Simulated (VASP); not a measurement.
# YIn (P1) in VASP: a series of runs

The runs below take YIn through single point, with PBEsol.

Everything below comes from runs of VASP 6.6.1. Logs are shortened: lines on timing, memory, paths and dates and some standing lists are left out, and cuts for length are marked.

### Step 1. The cell of the first run

The typed cell holds 2 atoms: a = 3.831 Å, b = 3.875 Å, c = 3.850 Å, α = 89.86°, β = 90.58°, γ = 89.66°.

### Step 2. Single point, PBEsol

File INCAR:

```
SYSTEM = YIn
PREC = Accurate ; ENCUT = 500
EDIFF = 1E-6 ; ISMEAR = -1
SIGMA = 0.15 ; LREAL = .False.
LASPH = .True. ; NELM = 120
ALGO = Normal ; ISIF = 2
LWAVE = .False. ; LCHARG = .False.
GGA = PS ; NBANDS = 19
GGA_COMPAT = .False.
```

File KPOINTS:

```
regular mesh
0
Gamma
  5 5 5
  0 0 0
```

File POSCAR:

```
YIn
1.0
    3.8305900000      0.0115700000     -0.0194100000
    0.0115700000      3.8754300000      0.0047900000
   -0.0194100000      0.0047900000      3.8496400000
Y In
1 1
Direct
    0.4925570468      0.5215675035      0.5386510763
    0.9849700000      0.0073900000      0.9851600000
```

Potentials or basis: VASP PAW PBE potentials, release 64 (Y_sv, In_d).

Command:

```sh
cat potpaw_PBE.64/Y_sv/POTCAR potpaw_PBE.64/In_d/POTCAR > POTCAR
mpirun -np 1 vasp_std > vasp.out
```

OUTCAR:

```text
SYSTEM = YIn
   PREC = Accurate
   ENCUT = 500
   EDIFF = 1E-6
   ISMEAR = -1
   LREAL = .False.
   LASPH = .True.
   NELM = 120
   ISIF = 2
   GGA = PS

 ion  position               nearest neighbor table
   1  0.493  0.522  0.539-   2 3.17   2 3.21   2 3.22   2 3.29   2 3.42   2 3.43   2 3.48   2 3.50

   2  0.985  0.007  0.985-   1 3.17   1 3.21   1 3.22   1 3.29   1 3.42   1 3.43   1 3.48   1 3.50

  LATTYP: Found a triclinic cell.
 ALAT       =     3.8496919126
 B/A-ratio  =     1.4172026905
 C/A-ratio  =     1.7368407971
 COS(alpha) =     0.0010717607
 COS(beta)  =     0.5829761482
 COS(gamma) =     0.7038642723

  Lattice vectors:

 A1 = (   0.0194100000,  -0.0047900000,  -3.8496400000)
 A2 = (   0.0309800000,   3.8706400000,  -3.8448500000)
 A3 = (   3.8384300000,  -3.8686500000,  -3.8738400000)

Analysis of symmetry for initial positions (statically):
=====================================================================
 Subroutine PRICEL returns:
 Original cell was already a primitive cell.

 Routine SETGRP: Setting up the symmetry group for a
 triclinic supercell.

 Subroutine GETGRP returns: Found  1 space group operations
 (whereof  1 operations were pure point group operations)
 out of a pool of  2 trial point group operations.

The static configuration has the point symmetry C_1 .

Analysis of symmetry for dynamics (positions and initial velocities):
=====================================================================
 Subroutine PRICEL returns:
 Original cell was already a primitive cell.

 Routine SETGRP: Setting up the symmetry group for a
 triclinic supercell.

 Subroutine GETGRP returns: Found  1 space group operations
 (whereof  1 operations were pure point group operations)
 out of a pool of  2 trial point group operations.

The dynamic configuration has the point symmetry C_1 .

 Subroutine INISYM returns: Found  1 space group operations
 (whereof  1 operations are pure point group operations),
 and found     1 'primitive' translations

----------------------------------------------------------------------------------------

                                     Primitive cell

  volume of cell :      57.1465

  direct lattice vectors                    reciprocal lattice vectors
     3.830590000  0.011570000 -0.019410000     0.261065425 -0.000781032  0.001317271
     0.011570000  3.875430000  0.004790000    -0.000781032  0.258038616 -0.000325008
    -0.019410000  0.004790000  3.849640000     0.001317271 -0.000325008  0.259771596

  length of vectors
     3.830656649  3.875450231  3.849691913     0.261069916  0.258040003  0.259775139

  position of ions in fractional coordinates (direct lattice)
     0.492557047  0.521567504  0.538651076
     0.984970000  0.007390000  0.985160000

  ion indices of the primitive-cell ions
   primitive index   ion index
                 1           1
                 2           2

----------------------------------------------------------------------------------------

 KPOINTS: regular mesh

Automatic generation of k-mesh.
 Grid dimensions read from file:
 generate k-points for:    5    5    5

 Generating k-lattice:

  Cartesian coordinates                     Fractional coordinates (reciprocal lattice)
     0.052213085 -0.000156206  0.000263454     0.200000000 -0.000000000  0.000000000
    -0.000156206  0.051607723 -0.000065002    -0.000000000  0.200000000  0.000000000
     0.000263454 -0.000065002  0.051954319     0.000000000  0.000000000  0.200000000

  Length of vectors
     0.052213983  0.051608001  0.051955028

  Shift w.r.t. Gamma in fractional coordinates (k-lattice)
     0.000000000  0.000000000  0.000000000

 Subroutine IBZKPT returns following result:
 ===========================================

 Found     63 irreducible k-points:

 Following reciprocal coordinates:
            Coordinates               Weight
  0.000000  0.000000  0.000000      1.000000
  0.200000  0.000000 -0.000000      2.000000
  0.400000 -0.000000  0.000000      2.000000
 -0.000000  0.200000  0.000000      2.000000
  0.200000  0.200000 -0.000000      2.000000
  0.400000  0.200000  0.000000      2.000000
[... 16 lines left out ...]
 -0.200000  0.200000  0.200000      2.000000
 -0.000000  0.400000  0.200000      2.000000
 [... further k-points ...]
   k-points           NKPTS =     63   k-points in BZ     NKDIM =     63   number of bands    NBANDS=     19
   number of dos      NEDOS =    301   number of ions     NIONS =      2
   total plane-waves  NPLWV =  21952
   dimension x,y,z NGX =    28 NGY =   28 NGZ =   28
   dimension x,y,z NGXF=    56 NGYF=   56 NGZF=   56
   ions per type =               1   1
   NGX,Y,Z   is equivalent  to a cutoff of  12.15, 12.01, 12.09 a.u.
   NGXF,Y,Z  is equivalent  to a cutoff of  24.30, 24.02, 24.18 a.u.
 SYSTEM =  YIn
   PREC   = accura    normal or accurate (medium, high low for compatibility)
   ISTART =      0    job   : 0-new  1-cont  2-samecut
   ICHARG =      2    charge: 1-file 2-atom 10-const
   ISPIN  =      1    spin polarized calculation?
   LNONCOLLINEAR =      F non collinear calculations
   LSORBIT =      F    spin-orbit coupling
   LASPH  =      T    aspherical Exc in radial PAW
   ENCUT  =  500.0 eV  36.75 Ry    6.06 a.u.   6.98  7.07  7.02*2*pi/ulx,y,z
   NELM   =    120;   NELMIN=  2; NELMDL= -5     # of ELM steps
   EDIFF  = 0.1E-05   stopping-criterion for ELM
   LREAL  =      F    real-space projection
[... 7 lines left out ...]
   TEBEG  =    0.0;   TEEND  =   0.0 temperature during run
   PSTRESS=    0.0 pullay stress
   NELECT =      24.0000    total number of electrons
   NUPDOWN=      -1.0000    fix difference up-down
   EMIN   =  10.00;   EMAX   =-10.00  energy-range for DOS
   EFERMI =   0.00;   METHOD = LEGACY
   ISMEAR =    -1;   SIGMA  =   0.15  broadening in eV -4-tet -1-fermi 0-gaus
   EFERMI_NEDOS =   21; number of points for ismear=-14 and -15
   IALGO  =     38    algorithm
   IMIX   =      4    mixing-type and parameters
     AMIX     =   0.40;   BMIX     =  1.00
     AMIX_MAG =   1.60;   BMIX_MAG =  1.00
  volume/ion in A,a.u.               =      28.57       192.82
  Fermi-wavevector in a.u.,A,eV,Ry     =   1.225976  2.316758 20.449785  1.503017
  Thomas-Fermi vector in A             =   2.360994
   LORBIT       =      0    0 simple, 1 ext, 2 COOP (PROOUT), +10 PAW based schemes
   GGA     = PS    functional components
   LHFCALC =     F    Hartree Fock is set to
   AEXX    =    0.0000 exact exchange contribution
   IVDW    =     0    specifies the selected vdW correction
   LEPSILON=     F    determine dielectric tensor
   LRPA    =     F    only Hartree local field effects (RPA)
 non-spin polarized calculation
  energy-cutoff  :      500.00
  volume of cell :       57.15
 maximum number of plane-waves:      1463
   NGX = 13   NGY = 15   NGZ = 15

 number of electron      23.9999996 magnetization

 Free energy of the ion-electron system (eV)
  ---------------------------------------------------
  ext. energy  EPLUGINS =         0.00000000
  ---------------------------------------------------
  free energy    TOTEN  =       -10.79129721 eV

  energy without entropy =      -10.69173518  energy(sigma->0) =      -10.74151620

 E-fermi :   5.1500     XC(G=0): -10.0532

 val. band max:        5.1442140510   @ k =  -0.2000  -0.2000   0.2000
 cond. band min:       5.3347706391   @ k =   0.0000   0.4000   0.0000
 fundamental gap:      0.1905565881
 Fermi energy:         5.1499892924

 k-point     1 :       0.0000    0.0000    0.0000
  band No.  band energies     occupation
      1     -37.8884      2.00000
      2     -17.8247      2.00000
      3     -17.8193      2.00000
      4     -17.8120      2.00000
      5      -8.9763      2.00000
      6      -8.9708      2.00000
[... 11 lines left out ...]
     18       8.5985      0.00000
     19      10.9230      0.00000

 k-point     2 :       0.2000    0.0000   -0.0000
  band No.  band energies     occupation
      1     -37.8851      2.00000
      2     -17.8731      2.00000
      3     -17.8202      2.00000
      4     -17.8144      2.00000
      5      -8.9677      2.00000
      6      -8.9376      2.00000
[... 11 lines left out ...]
     18      10.1317      0.00000
     19      12.2706      0.00000

 k-point     3 :       0.4000   -0.0000    0.0000
  band No.  band energies     occupation
      1     -37.8797      2.00000
      2     -17.9693      2.00000
      3     -17.8130      2.00000
      4     -17.8070      2.00000
      5      -8.9622      2.00000
      6      -8.9302      2.00000
[... 11 lines left out ...]
     18      12.1173      0.00000
     19      12.3467      0.00000

 k-point     4 :      -0.0000    0.2000    0.0000
  band No.  band energies     occupation
      1     -37.8856      2.00000
      2     -17.8787      2.00000
      3     -17.8160      2.00000
      4     -17.8082      2.00000
      5      -8.9726      2.00000
      6      -8.9363      2.00000
[... 11 lines left out ...]
     18      10.1713      0.00000
     19      12.3114      0.00000

 k-point     5 :       0.2000    0.2000   -0.0000
  band No.  band energies     occupation
      1     -37.8823      2.00000
      2     -17.8743      2.00000
      3     -17.8657      2.00000
      4     -17.8106      2.00000
      5      -8.9515      2.00000
      6      -8.9303      2.00000
[... 11 lines left out ...]
     18      11.0425      0.00000
     19      12.9442      0.00000
[... 334 lines left out ...]
      2     -17.9542      2.00000
      3     -17.8588      2.00000
      4     -17.8540      2.00000
      5      -8.9571      2.00000
      6      -8.9351      2.00000
[... 11 lines left out ...]
     18      11.6312      0.00000
     19      11.8722      0.00000

 k-point    22 :      -0.4000    0.2000    0.2000
  band No.  band energies     occupation
      1     -37.8740      2.00000
      2     -17.9541      2.00000
      3     -17.8588      2.00000
      4     -17.8540      2.00000
      5      -8.9570      2.00000
      6      -8.9355      2.00000
[... 11 lines left out ...]
     18      11.6192      0.00000
     19      11.8856      0.00000

 k-point    23 :      -0.2000    0.2000    0.2000
  band No.  band energies     occupation
      1     -37.8793      2.00000
      2     -17.8710      2.00000
      3     -17.8623      2.00000
      4     -17.8610      2.00000
      5      -8.9323      2.00000
      6      -8.9264      2.00000
[... 11 lines left out ...]
     18      10.1006      0.00000
     19      13.3226      0.00000

 k-point    24 :      -0.0000    0.4000    0.2000
  band No.  band energies     occupation
      1     -37.8780      2.00000
      2     -17.9572      2.00000
      3     -17.8625      2.00000
      4     -17.7969      2.00000
      5      -8.9474      2.00000
      6      -8.9425      2.00000
[... 11 lines left out ...]
     18      11.6894      0.00000
     19      12.1876      0.00000

 [... further k-points ...]

------------------------ aborting loop because EDIFF is reached ----------------------------------------

  FORCE on cell =-STRESS in cart. coord.  units (eV):
  Direction    XX          YY          ZZ          XY          YZ          ZX
  --------------------------------------------------------------------------------------
  -------------------------------------------------------------------------------------
  Total       -1.6525283     -1.7021977     -1.8097578     -0.0519988      0.0607780      0.1486881
  in kB      -46.3307684    -47.7233128    -50.7389004     -1.4578534      1.7039900      4.1686634
  external PRESSURE =     -48.2643272 kB  Pullay stress =       0.0000000 kB

 VOLUME and BASIS-vectors are now :
 -----------------------------------------------------------------------------
  energy-cutoff  :      500.00
  volume of cell :       57.15
      direct lattice vectors                 reciprocal lattice vectors
     3.830590000  0.011570000 -0.019410000     0.261065425 -0.000781032  0.001317271
     0.011570000  3.875430000  0.004790000    -0.000781032  0.258038616 -0.000325008
    -0.019410000  0.004790000  3.849640000     0.001317271 -0.000325008  0.259771596

 POSITION                                       TOTAL-FORCE (eV/Angst)
 -----------------------------------------------------------------------------------
      1.88236      2.02958      2.06655        -0.086581     -0.127201     -0.466667
      3.75398      0.04475      3.77343         0.086581      0.127201      0.466667
 -----------------------------------------------------------------------------------
    total drift:                                0.000669     -0.000085      0.000596

  FREE ENERGIE OF THE ION-ELECTRON SYSTEM (eV)
  ---------------------------------------------------
  free  energy   TOTEN  =       -10.7912972146 eV

  energy  without entropy=      -10.6917351849  energy(sigma->0) =      -10.74151620
```

Wall time 78 s (1 thread of Intel Xeon 8481C, shared host); peak memory 0.22 GiB.

Results:

```
Free energy            : -10.7913 eV
Pressure               : -4.8 GPa
Largest force          : 0.491 eV/Å
Band gap on the k mesh : zero (bands 12 and 13 overlap by 0.58 eV)
```

Forces on the atoms (eV/Å):
```
Y   -0.087 -0.127 -0.467
In   0.087  0.127  0.467
```

Stress tensor (GPa, compression positive):
```
-4.63 -0.15  0.42
-0.15 -4.77  0.17
 0.42  0.17 -5.07
```

Caveat: the cell stands under tension; the PAW data sets were made with another functional, which shifts forces and pressure a little; spin-orbit coupling is left out, which moves the levels of the heavy elements.

### Step 3. Single point, PBEsol

File INCAR:

```
SYSTEM = YIn
PREC = Accurate
ENCUT = 500
EDIFF = 1E-6
ISMEAR = -1
SIGMA = 0.15
LREAL = .FALSE.
LASPH = .TRUE.
NELM = 120
ALGO = Normal
ISIF = 2
LWAVE = .FALSE.
LCHARG = .TRUE.
GGA = PS
LELF = .TRUE.
LVHAR = .TRUE.
NBANDS = 19
GGA_COMPAT = .FALSE.
```

File KPOINTS:

```
regular mesh
0
G
  5 5 5
  0 0 0
```

Edit POSCAR of step 2 so:

```diff
@@ -8,3 +8,3 @@
 Direct
-    0.4925570468      0.5215675035      0.5386510763
+    0.4842029532      0.5215924965      0.5386089237
     0.9849700000      0.0073900000      0.9851600000
```

Potentials or basis: VASP PAW PBE potentials, release 64 (Y_sv, In_d).

Command:

```sh
cat potpaw_PBE.64/Y_sv/POTCAR potpaw_PBE.64/In_d/POTCAR > POTCAR
mpirun -np 1 vasp_std > vasp.out
```

Wall time 63 s (1 thread of Intel Xeon 8481C, shared host); peak memory 0.22 GiB.

The run converged. Its results:

| Item | Value |
| --- | --- |
| Free energy | -10.7928 eV |
| Pressure | -4.8 GPa |
| Largest force | 0.480 eV/Å |
| Band gap on the k mesh | zero (bands 12 and 13 overlap by 0.58 eV) |

Forces in eV/Å, atoms in the order of the input:
```
Y   -0.009 -0.129 -0.463
In   0.009  0.129  0.463
```

Stress tensor (GPa, compression positive):
```
-4.64 -0.19  0.27
-0.19 -4.79  0.17
 0.27  0.17 -5.09
```

Levels at points of the mesh, in eV from the Fermi level:
| k point | band 10 | band 11 | band 12 | band 13 | band 14 | band 15 |
| --- | --- | --- | --- | --- | --- | --- |
| (0.00, 0.00, 0.00) | -7.61 | -0.25 | -0.18 | 2.67 | 2.83 | 3.07 |

Caveat: the cell stands under tension; the PAW data sets were made with another functional, which shifts forces and pressure a little; spin-orbit coupling is left out, which moves the levels of the heavy elements.

The gap in the log of VASP goes by the Fermi energy; the results here count the filled bands.